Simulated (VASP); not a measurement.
**TiTeS under changes of volume**

One of the cells (24.950 Å³/atom); the others are scaled copies at fixed shape and fractional positions:

```
CELL_PARAMETERS angstrom
3.62737 0.00000 0.00000
-1.81368 3.14139 0.00000
0.00000 0.00000 6.56880
ATOMIC_POSITIONS crystal
Te 0.00000 0.00000 0.74701
Ti 0.33333 0.66667 0.03327
S 0.66667 0.33333 0.21972
```

The cell comes from a database or a generator and needn't be the stable form of this composition.

| Property | Result |
| --- | --- |
| Program | VASP 6.6.1 |
| Functional | PBEsol |
| Potentials or basis | VASP PAW PBE potentials, release 64 (Te, Ti_sv, S) |
| Cutoff | 520 eV |
| k mesh | 9 × 9 × 4 |
| Occupations | fermi-dirac, width 0.05 eV |
| Spin | no spin polarisation |

```tsv
volume (Å³/atom)	energy over the lowest point (meV/atom)	pressure (GPa)	largest force (eV/Å)
22.994	3.90	2.1	0.613
23.483	0.00	0.4	0.383
23.972	?	?	?
24.950	16.88	-3.9	0.361
25.440	30.50	-5.1	0.532
25.929	47.45	-6.1	0.690
```

Q: What does the run at 23.972 Å³/atom give?

A: Energy over the lowest point 1.20 meV/atom; pressure -1.2 GPa; largest force 0.169 eV/Å.

Worked out: A Birch-Murnaghan fit of order 3 (a polynomial in V^(-2/3)) to the other rows has its minimum at 23.61 Å³/atom with B0 = V·E''(V) = 78 GPa and B' = 4.1 at fixed shape and positions, which overstates the stiffness. It gives 1.20 meV/atom at 23.972 Å³/atom, against the run's 1.20, and -dE/dV = -1.2 GPa, against -1.2.

Energies are extrapolated to zero smearing.

Caveats: the PAW data sets were made with another functional, which shifts forces and pressure a little; this functional lacks dispersion, which binds the layers, so the pressure and a relaxed spacing across them are unreliable.

Time and hardware: 6 timed runs behind this (PBEsol equation of state; inputs of 3 atoms) took 30 to 35 s of wall time each (median 33 s), on one MPI rank of Intel Xeon 6975P-C (Granite Rapids). Launch command: `mpirun -np 1 vasp_std > vasp.out`. The hosts were shared with other jobs, which can slow a run.
